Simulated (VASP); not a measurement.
# SiBi with LDA: from relaxation to properties

What structure does SiBi take at this level, and what are its properties? The steps: first try, full relaxation (LDA), second relaxation, single point with fields (LDA), band structure (LDA), density of states (LDA), optical spectrum (LDA), band structure (HSE06) and self-consistent run (LDA), changed input. The cell is invented: it takes the structure of COD entry 9008612, CeN (space group 225 there), with all of its atoms replaced by other elements, volume scaled by an estimate. It may not be a known or stable phase. Left out of this account: 1 further run (elastic: elastic constants of a metal on too coarse a mesh).

Program: VASP 6.6.1. Level of theory: LDA; plane waves and PAW (Bi_d, Si), in the first sound run; inputs show where later runs differ. Results are calculated unless marked as measured.

### 1. Set-up

Before any relaxation, the start is as follows. Symmetry: Fm-3m, No. 225, cubic system. Conventional cell: a = 5.470 Å, b = 5.470 Å, c = 5.470 Å, α = 90.00°, β = 90.00°, γ = 90.00°. Bi has 6 Si at 2.73 Å nearest. Si has 6 Bi at 2.73 Å nearest. It derives from CeN. it takes the structure of COD entry 9008612, CeN (space group 225 there), with all of its atoms replaced by other elements, volume scaled by an estimate. Farther neighbours are not listed.

### 2. First try

This run is made with a changed input; what comes of it follows.

File INCAR:

```
SYSTEM = SiBi
PREC = Accurate
ENCUT = 400
EDIFF = 1E-06
NELM = 82
ISMEAR = -1
SIGMA = 0.05
LREAL = .FALSE.
ALGO = Normal
GGA = CA
LORBIT = 11
LWAVE = .FALSE.
LCHARG = .FALSE.
IBRION = 3
NSW = 30
ISIF = 3
EDIFFG = -0.01
POTIM = 3
```

File POSCAR:

```
SiBi
1.0
    0.0000000000      2.7347910000      2.7347910000
    2.7347910000      0.0000000000      2.7347910000
    2.7347910000      2.7347910000      0.0000000000
Bi Si
1 1
Direct
    0.5000000000      0.5000000000      0.5000000000
    0.0000000000      0.0000000000      0.0000000000
```

File KPOINTS:

```
Automatic mesh
0
Gamma
7 7 7
0 0 0
```

PAW data sets: Bi_d and Si (LDA family, release 64).

On the command line:

```bash
$ mpirun -np 1 vasp_std
```

What it wrote:

```text
[banner, memory and clock lines left out]
running    1 mpi-ranks, on    1 nodes
[...]
LDA part: xc-table for (Slater(with rela. corr.)+CA(PZ))
 , standard interpolation
 POSCAR, INCAR and KPOINTS ok, starting setup
[...]
entering main loop
       N       E                     dE             d eps       ncg     rms          rms(c)
DAV:   1     0.121823653917E+03    0.12182E+03   -0.87763E+03   530   0.135E+03
DAV:   2    -0.166038529333E+01   -0.12348E+03   -0.12098E+03   530   0.342E+02
DAV:   3    -0.939972183328E+01   -0.77393E+01   -0.76082E+01   690   0.916E+01
DAV:   4    -0.957019385598E+01   -0.17047E+00   -0.17039E+00   662   0.148E+01
[...]
DAV:   9    -0.947374894965E+01    0.41548E-04   -0.31420E-04   655   0.238E-01    0.260E-02
DAV:  10    -0.947374950981E+01   -0.56016E-06   -0.22100E-05   656   0.412E-02    0.734E-03
DAV:  11    -0.947374853439E+01    0.97542E-06   -0.44264E-06   645   0.296E-02
   1 F= -.94737485E+01 E0= -.94708592E+01  d E =-.947375E+01
quench:  g(F)=  0.726E-60 g(S)=  0.702E+01 dE (1.order)=-0.140E+02
[...]
N       E                     dE             d eps       ncg     rms          rms(c)
DAV:   1     0.188448431504E+03    0.19792E+03   -0.79621E+03   982   0.165E+02    0.312E+01
DAV:   2     0.212908899310E+03    0.24460E+02   -0.59116E+02   571   0.122E+02    0.280E+01
DAV:   3    -0.837654493709E+03   -0.10506E+04   -0.10002E+04   870   0.197E+02    0.931E+01
DAV:   4     0.360314032019E+03    0.11980E+04   -0.13884E+03   969   0.100E+02    0.329E+01
[...]
DAV:  72     0.341420953346E+03   -0.35529E-05   -0.65912E-06   260   0.398E-03    0.723E-03
DAV:  73     0.341420947975E+03   -0.53709E-05   -0.50879E-07   260   0.398E-03    0.205E-03
DAV:  74     0.341420948321E+03    0.34529E-06   -0.12696E-07   260   0.175E-03
|                                                                             |
|           W    W    AA    RRRRR   N    N  II  N    N   GGGG   !!!           |
|           W    W   A  A   R    R  NN   N  II  NN   N  G    G  !!!           |
|           W    W  A    A  R    R  N N  N  II  N N  N  G       !!!           |
|           W WW W  AAAAAA  RRRRR   N  N N  II  N  N N  G  GGG   !            |
|           WW  WW  A    A  R   R   N   NN  II  N   NN  G    G                |
|           W    W  A    A  R    R  N    N  II  N    N   GGGG   !!!           |
|                                                                             |
|     Your highest band is occupied at some k-points! Unless you are          |
|     performing a calculation for an insulator or semiconductor, without     |
|     unoccupied bands, you have included TOO FEW BANDS!! Please increase     |
|     the parameter NBANDS in file INCAR to ensure that the highest band      |
|     is unoccupied at all k-points. It is always recommended to include      |
|     a few unoccupied bands to accelerate the convergence of                 |
|     molecular-dynamics runs (even for insulators or semiconductors),        |
|     since the presence of unoccupied bands improves wavefunction            |
|     prediction and helps to suppress 'band-crossings'.                      |
|                                                                             |

   2 F= 0.34142095E+03 E0= 0.34155874E+03  d E =0.350895E+03
quench:  g(F)=  0.597E-59 g(S)=  0.284E+06 dE (1.order)=-0.565E+06
[...]
|                                                                             |
|     EEEEEEE  RRRRRR   RRRRRR   OOOOOOO  RRRRRR      ###     ###     ###     |
|     E        R     R  R     R  O     O  R     R     ###     ###     ###     |
|     E        R     R  R     R  O     O  R     R     ###     ###     ###     |
|     EEEEE    RRRRRR   RRRRRR   O     O  RRRRRR       #       #       #      |
|     E        R   R    R   R    O     O  R   R                               |
|     E        R    R   R    R   O     O  R    R      ###     ###     ###     |
|     EEEEEEE  R     R  R     R  OOOOOOO  R     R     ###     ###     ###     |
|                                                                             |
|     Orbital orthonormalization failed in the inversion of matrix            |
|     LAPACK: Routine ZPOTRF failed! kpoint: 1 spin: 1                        |
|                                                                             |
|     Possible solutions for this issue are:                                  |
|     - Please check whether the atoms are too close to each other.           |
|     - Decreasing POTIM might help during relaxations or MDs.                |
|     - Deleting CHGCAR or WAVECAR if incompatible with the structure.        |
|     - Try calculating without symmetrizing (ISYM = 0 or ISYM = -1).         |
|     - As last resort: using a different PAW for some of the atoms.          |
|                                                                             |
|       ---->  I REFUSE TO CONTINUE WITH THIS SICK JOB ... BYE!!! <----       |
|                                                                             |

1
```

Elapsed: 26 s, on 1 MPI rank of Intel Xeon 6975P-C (Granite Rapids), shared host.

The logs omit lines about the potential files and the build; timing stands in the text.

The run ended with an error.

VASP's message: “Orbital orthonormalization failed in the inversion of matrix LAPACK: Routine ZPOTRF failed! kpoint: 1 spin: 1”. No number of this run is used.

The fault in the input: ionic step far too long (POTIM = 3.0 and IBRION = 3). Lower POTIM, or use IBRION = 2.

### 3. Full relaxation (LDA)

Properties are meant for the cell that this level of theory prefers, so cell and atoms are relaxed first (ISIF = 3) until forces and stress are small; EDIFFG sets the threshold.

File INCAR:

```
SYSTEM = SiBi
PREC = Accurate
ENCUT = 400
EDIFF = 1E-06
NELM = 100
ISMEAR = -1
SIGMA = 0.05
LREAL = .FALSE.
ALGO = Normal
GGA = CA
LORBIT = 11
LWAVE = .FALSE.
LCHARG = .FALSE.
IBRION = 2
NSW = 60
ISIF = 3
EDIFFG = -0.01
```

POSCAR is that of step 2.

KPOINTS is that of step 2.

On the command line:

```bash
$ mpirun -np 1 vasp_std
```

What it wrote:

```text
[... set-up lines as in an earlier step ...]
 entering main loop
       N       E                     dE             d eps       ncg     rms          rms(c)
[... 11 cycles as in an earlier step ...]
   1 F= -.94737485E+01 E0= -.94708592E+01  d E =-.947375E+01
 curvature:   0.00 expect dE= 0.000E+00 dE for cont linesearch  0.000E+00
 trial: gam= 0.00000 g(F)=  0.121E-60 g(S)=  0.117E+01 ort = 0.000E+00 (trialstep = 0.100E+01)
 search vector abs. value=  0.117E+01
 bond charge predicted
       N       E                     dE             d eps       ncg     rms          rms(c)
DAV:   1    -0.222678365067E+02   -0.12794E+02   -0.48526E+02   615   0.525E+02    0.176E+01
DAV:   2    -0.121248868088E+02    0.10143E+02   -0.24068E+01   620   0.787E+01    0.818E+00
DAV:   3    -0.963296882063E+01    0.24919E+01   -0.11937E+01   650   0.520E+01    0.122E+00
DAV:   4    -0.961357662936E+01    0.19392E-01   -0.32745E-01   637   0.709E+00    0.578E-01
DAV:   5    -0.961322661334E+01    0.35002E-03   -0.91351E-02   678   0.470E+00    0.528E-01
DAV:   6    -0.960484466942E+01    0.83819E-02   -0.23640E-02   660   0.278E+00    0.110E-01
DAV:   7    -0.960468359752E+01    0.16107E-03   -0.14609E-03   787   0.573E-01    0.439E-02
DAV:   8    -0.960467052853E+01    0.13069E-04   -0.71767E-05   600   0.126E-01    0.832E-03
DAV:   9    -0.960467094281E+01   -0.41428E-06   -0.16073E-06   460   0.122E-02
   2 F= -.96046709E+01 E0= -.96006008E+01  d E =-.130922E+00
[...]
3 F= -.97589562E+01 E0= -.97562088E+01  d E =-.285208E+00
[...]
4 F= -.97589962E+01 E0= -.97562792E+01  d E =-.285248E+00
[...]
5 F= -.97589964E+01 E0= -.97562791E+01  d E =-.162288E-06
[...]
6 F= -.97589968E+01 E0= -.97562794E+01  d E =-.642398E-06
 curvature:  -0.02 expect dE=-0.526E-06 dE for cont linesearch -0.484E-06
 trial: gam=-0.02642 g(F)=  0.255E-58 g(S)=  0.348E-04 ort = 0.200E-06 (trialstep = 0.522E-04)
 search vector abs. value=  0.348E-04
 bond charge predicted
       N       E                     dE             d eps       ncg     rms          rms(c)
DAV:   1    -0.975899681776E+01    0.11503E-06   -0.80176E-08   260   0.477E-03    0.100E-04
DAV:   2    -0.975899681815E+01   -0.38972E-09   -0.10983E-08   260   0.127E-03
   7 F= -.97589968E+01 E0= -.97562793E+01  d E =0.160580E-07
 ZBRENT: can't locate minimum, use default step
 trial-energy change:    0.000000  1 .order   -0.000000   -0.000000   -0.000000
 step:   0.0002(harm=  0.0004)  dis= 0.00000  next Energy=    -9.758997 (dE=-0.709E-08)
 reached required accuracy - stopping structural energy minimisation
```

It took 15 s on 1 MPI rank; peak memory 0.14 GiB.

OUTCAR, selected parts (step 3):

```text
ion  position               nearest neighbor table
   1  0.500  0.500  0.500-   2 2.73   2 2.73   2 2.73   2 2.73   2 2.73   2 2.73
   2  0.000  0.000  0.000-   1 2.73   1 2.73   1 2.73   1 2.73   1 2.73   1 2.73

  LATTYP: Found a face centered cubic cell.
 ALAT       =     5.4695820000

 Subroutine GETGRP returns: Found 48 space group operations
 (whereof 48 operations were pure point group operations)

The static configuration has the point symmetry O_h .

 Found     20 irreducible k-points:

   k-points           NKPTS =     20   k-points in BZ     NKDIM =     20   number of bands    NBANDS=     13

   dimension x,y,z NGX =    28 NGY =   28 NGZ =   28
   dimension x,y,z NGXF=    56 NGYF=   56 NGZF=   56

   ENCUT  =  400.0 eV  29.40 Ry    5.42 a.u.   6.31  6.31  6.31*2*pi/ulx,y,z

   NELECT =      19.0000    total number of electrons

 k-points in reciprocal lattice and weights: Automatic mesh
   0.00000000  0.00000000  0.00000000       0.003
   0.14285714  0.00000000  0.00000000       0.023
   0.28571429  0.00000000  0.00000000       0.023
   0.42857143  0.00000000  0.00000000       0.023
   0.14285714  0.14285714  0.00000000       0.017
   0.28571429  0.14285714  0.00000000       0.070
   0.42857143  0.14285714  0.00000000       0.070
  -0.42857143  0.14285714  0.00000000       0.070
  -0.28571429  0.14285714  0.00000000       0.070
[...]
-0.42857143  0.42857143  0.14285714       0.070
  -0.28571429  0.42857143  0.14285714       0.070

 average (electrostatic) potential at core
       1-103.0753       2 -83.4942

 E-fermi :   7.7892

 k-point     1 :       0.0000    0.0000    0.0000
  band No.  band energies     occupation
    ...
      6      -5.7667      2.00000
      7       5.1890      2.00000
      8       7.0550      2.00000
      9       7.0550      2.00000
     10       7.0550      2.00000
     11      12.7190      0.00000
     12      12.7190      0.00000
     13      12.7190      0.00000

 k-point     2 :       0.1429    0.0000    0.0000
  band No.  band energies     occupation
    ...
      5     -14.9224      2.00000
      6      -5.5148      2.00000
      7       3.5996      2.00000
      8       7.0794      2.00000
      9       7.0794      2.00000
     10       7.9799      0.04320
     11      11.5190      0.00000
     12      11.5190      0.00000
     13      11.7472      0.00000

 k-point     3 :       0.2857    0.0000    0.0000
  band No.  band energies     occupation
    ...
      5     -14.9096      2.00000
      6      -4.7909      2.00000
      7       1.3060      2.00000
      8       7.2338      1.99997
      9       7.2338      1.99997
     10       8.5655      0.00000
     11       9.8980      0.00000
     12       9.8980      0.00000
     13      10.4566      0.00000

  Total        0.0191116      0.0191116      0.0191116     -0.0000000      0.0000000      0.0000000
  in kB        0.6442303      0.6442303      0.6442303     -0.0000000      0.0000000      0.0000000
  external PRESSURE =       0.6442303 kB  Pullay stress =       0.0000000 kB

  energy-cutoff  :      400.00
  volume of cell :       47.53
      direct lattice vectors                 reciprocal lattice vectors
    -0.000000000  2.875051045  2.875051045    -0.173909956  0.173909956  0.173909956
     2.875051045 -0.000000000  2.875051045     0.173909956 -0.173909956  0.173909956
     2.875051045  2.875051045 -0.000000000     0.173909956  0.173909956 -0.173909956

 POSITION                                       TOTAL-FORCE (eV/Angst)
 -----------------------------------------------------------------------------------
      2.87505      2.87505      2.87505        -0.000000     -0.000000     -0.000000
      0.00000      0.00000      0.00000         0.000000      0.000000      0.000000
 -----------------------------------------------------------------------------------
    total drift:                                0.000000      0.000000      0.000000

  FREE ENERGIE OF THE ION-ELECTRON SYSTEM (eV)
  ---------------------------------------------------
  free  energy   TOTEN  =        -9.7589968181 eV

  energy  without entropy=       -9.7535618581  energy(sigma->0) =       -9.75627934

 reached required accuracy - stopping structural energy minimisation

 total charge
# of ion       s       p       d       tot
------------------------------------------
    1        1.504   1.427   9.945  12.876
    2        0.865   0.731   0.000   1.596
--------------------------------------------------
tot          2.369   2.158   9.945  14.472

[... 3 further parts left out ...]
```

CONTCAR:

```
SiBi
   1.00000000000000
    -0.0000000000000000    2.8750510450267921    2.8750510450267921
     2.8750510450267921   -0.0000000000000000    2.8750510450267921
     2.8750510450267921    2.8750510450267921   -0.0000000000000000
  Bi              Si
     1     1
Direct
     0.5000000000000000    0.5000000000000000    0.5000000000000000
     0.0000000000000000    0.0000000000000000    0.0000000000000000
```

This run has no spin polarisation. Its electron count is odd, so without a moment it is a metal by construction. The k-mesh is coarse for a metal. After so large a change of volume the plane waves of the start cell no longer fit, so the final stress carries a basis-set error. The run keeps the 48 symmetry operations of its start, so it cannot find a distortion of lower symmetry.

The steps of the relaxation:

```tsv
step	energy less that of the first step (eV)	largest force (eV/Å)	pressure (GPa)	volume (Å³)
1	0.0000	0.0000	15.75	40.91
2	-0.1309	0.0000	-6.83	54.00
3	-0.2852	0.0000	-0.12	47.67
4	-0.2852	0.0000	0.08	47.53
5	-0.2852	0.0000	0.07	47.53
6	-0.2852	0.0000	0.07	47.53
7	-0.2852	0.0000	0.06	47.53
```

```tsv
conventional cell, symmetrised	before	after	change
a (Å)	5.470	5.750	+5.1 %
b (Å)	5.470	5.750	+5.1 %
c (Å)	5.470	5.750	+5.1 %
volume (Å³/atom)	20.45	23.76	+16.2 %
```

Final coordinates:

```cif
data_structure
_symmetry_space_group_name_H-M 'P 1'
_symmetry_Int_Tables_number 1
_cell_length_a 4.0659
_cell_length_b 4.0659
_cell_length_c 4.0659
_cell_angle_alpha 60.000
_cell_angle_beta 60.000
_cell_angle_gamma 60.000
_cell_volume 47.53
loop_
_atom_site_label
_atom_site_type_symbol
_atom_site_fract_x
_atom_site_fract_y
_atom_site_fract_z
_atom_site_occupancy
Bi1 Bi 0.50000 0.50000 0.50000 1
Si2 Si 0.00000 0.00000 0.00000 1
```

This step gave:

```
electrons                       : 19
bands                           : 13
irreducible k-points            : 20
symmetry operations             : 48
free energy (TOTEN)             : -9.759 eV
energy at zero smearing         : -9.756 eV
Fermi energy                    : 7.789 eV
pressure                        : 0.06442 GPa
metallic                        : yes
SCF cycles over all ionic steps : 40
```

It ends with forces that vanish by symmetry and a pressure of 0.06 GPa.

(Continued in part 2 of 4.)

[Lines on the potential files, build, host, timing and source positions are cut from VASP's logs without a mark.]

[Logs are printed without paths, hosts, clocks, repeated set-up lines and the standing remarks that a program may print on its own settings, such as how far it seeks lower states.]

[Hosts, paths, dates, database ids (printed as entryN), source tags and the programs' standing remarks are cut or masked in the printed files.]

[A measured line is paired with the nearest computed mode of its activity, which favours agreement.]

[In band tables of VASP the shares of atoms and orbitals are scaled to a sum of 1 inside the atoms' spheres.]
